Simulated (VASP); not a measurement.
# TaBe2 (Fd-3m) in VASP: a series of runs, part 2 of 2

VASP 6.6.1. The steps go on from the part before.

## (3) Single point, r2SCAN

File POSCAR:

```
TaBe2
1.0
    0.0000000000      3.2558700000      3.2558700000
    3.2558700000      0.0000000000      3.2558700000
    3.2558700000      3.2558700000      0.0000000000
Ta Be
2 4
Direct
    0.7500000000      0.7500000000      0.7500000000
    0.5000000000      0.5000000000      0.5000000000
    0.1250000000      0.6250000000      0.1250000000
    0.1250000000      0.1250000000      0.6250000000
    0.6250000000      0.1250000000      0.1250000000
    0.1250000000      0.1250000000      0.1250000000
```

File INCAR.step1:

```
SYSTEM = TaBe2
ALGO = Normal
EDIFF = 1E-4
ENCUT = 520
GGA = PE
ISMEAR = 1
LASPH = .TRUE.
LCHARG = .FALSE.
LREAL = .FALSE.
LWAVE = .TRUE.
NBANDS = 24
NELM = 60
PREC = Accurate
SIGMA = 0.1
```

File INCAR.step2:

```
SYSTEM = TaBe2
ALGO = Normal
EDIFF = 1E-6
ENCUT = 520
ISIF = 2
ISMEAR = 1
ISTART = 1
LASPH = .TRUE.
LCHARG = .FALSE.
LMIXTAU = .TRUE.
LREAL = .FALSE.
LWAVE = .FALSE.
METAGGA = R2SCAN
NBANDS = 24
NELM = 60
PREC = Accurate
SIGMA = 0.1
```

File KPOINTS:

```
k-points
0
G
  3 3 3
  0 0 0
```

Potentials or basis: VASP PAW PBE potentials, release 64 (Ta_pv, Be).

Launch:

```sh
cat potpaw_PBE.64/Ta_pv/POTCAR potpaw_PBE.64/Be/POTCAR > POTCAR
cp INCAR.step1 INCAR
mpirun -np 1 vasp_std > vasp.out
cp INCAR.step2 INCAR
mpirun -np 1 vasp_std > vasp.out
```

OUTCAR:

```text
SYSTEM = TaBe2
   EDIFF = 1E-6
   ENCUT = 520
   ISIF = 2
   ISMEAR = 1
   ISTART = 1
   LASPH = .TRUE.
   LREAL = .FALSE.
   METAGGA = R2SCAN
   NELM = 60
   PREC = Accurate

 ion  position               nearest neighbor table
   1  0.750  0.750  0.750-   3 2.70   4 2.70   5 2.70   6 2.70   6 2.70   6 2.70   4 2.70   5 2.70
                             5 2.70   3 2.70   4 2.70   3 2.70   2 2.82   2 2.82   2 2.82   2 2.82
   2  0.500  0.500  0.500-   6 2.70   6 2.70   6 2.70   3 2.70   4 2.70   5 2.70   3 2.70   5 2.70
[... 304 lines left out ...]
  -------------------------------------------------------------------------------------
  Total       -0.1925451     -0.1925451     -0.1925451      0.0000000      0.0000000     -0.0000000
  in kB       -4.4690151     -4.4690151     -4.4690151      0.0000000      0.0000000     -0.0000000
  external PRESSURE =      -4.4690151 kB  Pullay stress =       0.0000000 kB

 VOLUME and BASIS-vectors are now :
 -----------------------------------------------------------------------------
  energy-cutoff  :      520.00
  volume of cell :       69.03
      direct lattice vectors                 reciprocal lattice vectors
     0.000000000  3.255870000  3.255870000    -0.153568785  0.153568785  0.153568785
     3.255870000  0.000000000  3.255870000     0.153568785 -0.153568785  0.153568785
     3.255870000  3.255870000  0.000000000     0.153568785  0.153568785 -0.153568785

 POSITION                                       TOTAL-FORCE (eV/Angst)
 -----------------------------------------------------------------------------------
      4.88380      4.88380      4.88380         0.000000     -0.000000     -0.000000
      3.25587      3.25587      3.25587         0.000000      0.000000     -0.000000
      2.44190      0.81397      2.44190         0.000000      0.000000      0.000000
      2.44190      2.44190      0.81397         0.000000      0.000000      0.000000
      0.81397      2.44190      2.44190        -0.000000      0.000000      0.000000
      0.81397      0.81397      0.81397        -0.000000      0.000000      0.000000
 -----------------------------------------------------------------------------------
    total drift:                                0.000000      0.000000      0.000000

  FREE ENERGIE OF THE ION-ELECTRON SYSTEM (eV)
  ---------------------------------------------------
  free  energy   TOTEN  =      -115.7081432250 eV

  energy  without entropy=     -115.7109624774  energy(sigma->0) =     -115.70908298
```

OUTCAR.step1:

```text
SYSTEM = TaBe2
   EDIFF = 1E-4
   ENCUT = 520
   GGA = PE
   ISMEAR = 1
[... 331 lines left out ...]
      2.44190      0.81397      2.44190         0.000000     -0.000000      0.000000
      2.44190      2.44190      0.81397         0.000000     -0.000000      0.000000
      0.81397      2.44190      2.44190         0.000000     -0.000000      0.000000
      0.81397      0.81397      0.81397         0.000000     -0.000000      0.000000
 -----------------------------------------------------------------------------------
    total drift:                                0.000000      0.000000      0.000000

  FREE ENERGIE OF THE ION-ELECTRON SYSTEM (eV)
  ---------------------------------------------------
  free  energy   TOTEN  =       -39.7167651700 eV

  energy  without entropy=      -39.7223126740  energy(sigma->0) =      -39.71861434
```

OSZICAR.step1:

```text
N       E                     dE             d eps       ncg     rms          rms(c)
DAV:   1     0.197375390724E+03    0.19738E+03   -0.15198E+04   192   0.118E+03
DAV:   2    -0.353865251080E+02   -0.23276E+03   -0.22533E+03   224   0.332E+02
DAV:   3    -0.431664120681E+02   -0.77799E+01   -0.73894E+01   264   0.592E+01
DAV:   4    -0.432757754969E+02   -0.10936E+00   -0.10918E+00   240   0.623E+00
DAV:   5    -0.432774322125E+02   -0.16567E-02   -0.16564E-02   248   0.761E-01    0.214E+01
DAV:   6    -0.398149180071E+02    0.34625E+01   -0.11963E+01   216   0.182E+01    0.852E+00
DAV:   7    -0.397516399046E+02    0.63278E-01   -0.62566E-01   232   0.396E+00    0.443E+00
DAV:   8    -0.397171286099E+02    0.34511E-01   -0.37666E-02   256   0.130E+00    0.500E-01
DAV:   9    -0.397167386734E+02    0.38994E-03   -0.22140E-03   240   0.320E-01    0.158E-01
DAV:  10    -0.397167651700E+02   -0.26497E-04   -0.24310E-04   216   0.111E-01
   1 F= -.39716765E+02 E0= -.39718614E+02  d E =0.554750E-02
```

Run time: 44 s. Hardware: 1 thread of Intel Xeon Platinum 8259CL at 2.50GHz (Skylake/Cascade Lake), shared host; peak memory 0.21 GiB.

Results:

- Free energy: -115.7081 eV
- Pressure: -0.4 GPa
- Band gap on the k mesh: none (metal or under the smearing width)

Caveat: the k mesh is coarse (spacing up to 0.56 Å⁻¹), so the values aren't converged; the PAW data sets were made with another functional, which shifts forces and pressure a little. Spin-orbit coupling is left out, which matters for the levels of Ta.

## (4) Single point, r2SCAN

POSCAR is that of step 3.

File INCAR.step1:

```
PREC = Accurate ; ENCUT = 520
ISMEAR = 1 ; SIGMA = 0.1
LREAL = F ; LASPH = T
NELM = 80 ; NBANDS = 24
GGA = PE ; ALGO = Normal
EDIFF = 1E-4 ; LWAVE = T
LCHARG = F
```

File INCAR.step2:

```
PREC = Accurate ; ENCUT = 520
EDIFF = 1E-6 ; ISMEAR = 1
SIGMA = 0.1 ; LREAL = F
LASPH = T ; NELM = 80
ALGO = Normal ; ISIF = 2
LWAVE = F ; LCHARG = F
METAGGA = R2SCAN ; LMIXTAU = T
NBANDS = 24 ; ISTART = 1
```

File KPOINTS:

```
regular mesh
0
Gamma
  4 4 4
```

Launch:

```sh
cat potpaw_PBE.64/Ta_pv/POTCAR potpaw_PBE.64/Be/POTCAR > POTCAR
cp INCAR.step1 INCAR
mpirun -np 1 vasp_std > vasp.out
cp INCAR.step2 INCAR
mpirun -np 1 vasp_std > vasp.out
```

Wall time 68 s (1 thread of Intel Xeon Platinum 8259CL at 2.50GHz (Skylake/Cascade Lake), shared host); peak memory 0.21 GiB.

The run converged. Its results:

```
Free energy            : -115.8110 eV
Pressure               : 0.7 GPa
Band gap on the k mesh : none (metal or under the smearing width)
```

Levels at points of the mesh, in eV from the Fermi level:
| k point | band 11 | band 12 | band 13 | band 14 | band 15 | band 16 | band 17 | band 18 | band 19 | band 20 |
| --- | --- | --- | --- | --- | --- | --- | --- | --- | --- | --- |
| (0.00, 0.00, 0.00) | -2.40 | -2.40 | -2.40 | -1.51 | -1.51 | -1.51 | 4.16 | 4.91 | 4.91 | 6.50 |
| (0.50, 0.00, 0.00) | -2.63 | -1.65 | -1.65 | -1.04 | -0.40 | -0.40 | 3.05 | 3.05 | 4.49 | 5.47 |
| (0.50, 0.50, 0.00) | -2.32 | -2.32 | -0.14 | -0.14 | 0.09 | 0.09 | 2.23 | 2.23 | 2.53 | 2.53 |

Caveat: the k mesh is coarse (spacing up to 0.42 Å⁻¹), so the values aren't converged; the PAW data sets were made with another functional, which shifts forces and pressure a little.

## (5) Single point, r2SCAN

POSCAR is that of step 4.

File INCAR.step1:

```
  PREC = Accurate
  ENCUT = 520
  ISMEAR = 1
  SIGMA = 0.1
  LREAL = False
  LASPH = True
  NELM = 80
  NBANDS = 24
  GGA = PE
  ALGO = Normal
  EDIFF = 1E-4
  LWAVE = True
  LCHARG = False
```

File INCAR.step2:

```
  PREC = Accurate
  ENCUT = 520
  EDIFF = 1E-7
  ISMEAR = 1
  SIGMA = 0.1
  LREAL = False
  LASPH = True
  NELM = 80
  ALGO = Normal
  ISIF = 2
  LWAVE = False
  LCHARG = False
  METAGGA = R2SCAN
  LMIXTAU = True
  NBANDS = 24
  ISTART = 1
```

File KPOINTS:

```
regular mesh
0
Gamma
  5 5 5
```

Launch:

```sh
cat potpaw_PBE.64/Ta_pv/POTCAR potpaw_PBE.64/Be/POTCAR > POTCAR
cp INCAR.step1 INCAR
mpirun -np 1 vasp_std > vasp.out
cp INCAR.step2 INCAR
mpirun -np 1 vasp_std > vasp.out
```

Wall time 83 s (1 thread of Intel Xeon Platinum 8259CL at 2.50GHz (Skylake/Cascade Lake), shared host); peak memory 0.21 GiB.

The run converged. Its results:

| Item | Value |
| --- | --- |
| Free energy | -115.8674 eV |
| Pressure | 0.0 GPa |
| Band gap on the k mesh | none (metal or under the smearing width) |

Levels at points of the mesh, in eV from the Fermi level:
```
           k point  band 11  band 12  band 13  band 14  band 15  band 16  band 17  band 18  band 19  band 20
(0.00, 0.00, 0.00)    -2.16    -2.16    -2.16    -1.28    -1.28    -1.28     4.39     5.13     5.13     6.73
```

Caveat: the PAW data sets were made with another functional, which shifts forces and pressure a little.

## (6) The runs side by side

```tsv
k mesh	mesh quality	gap on the mesh (eV)	pressure (GPa)
2 × 2 × 2	coarse	none	4.0
3 × 3 × 3	coarse	none	-0.4
4 × 4 × 4	coarse	none	0.7
5 × 5 × 5	not flagged	none	0.0
```

Alike in all rows: task single point; level r2SCAN; potentials or basis VASP PAW PBE potentials, release 64 (Ta_pv, Be); no spin polarisation; cell as given; cutoff (eV) 520; smearing methfessel-paxton 0.1 eV.

Caveats: some runs use coarse meshes; the PAW data sets were made with another functional, which shifts forces and pressure a little.

Absolute energies hang on the potentials; compare differences alone.
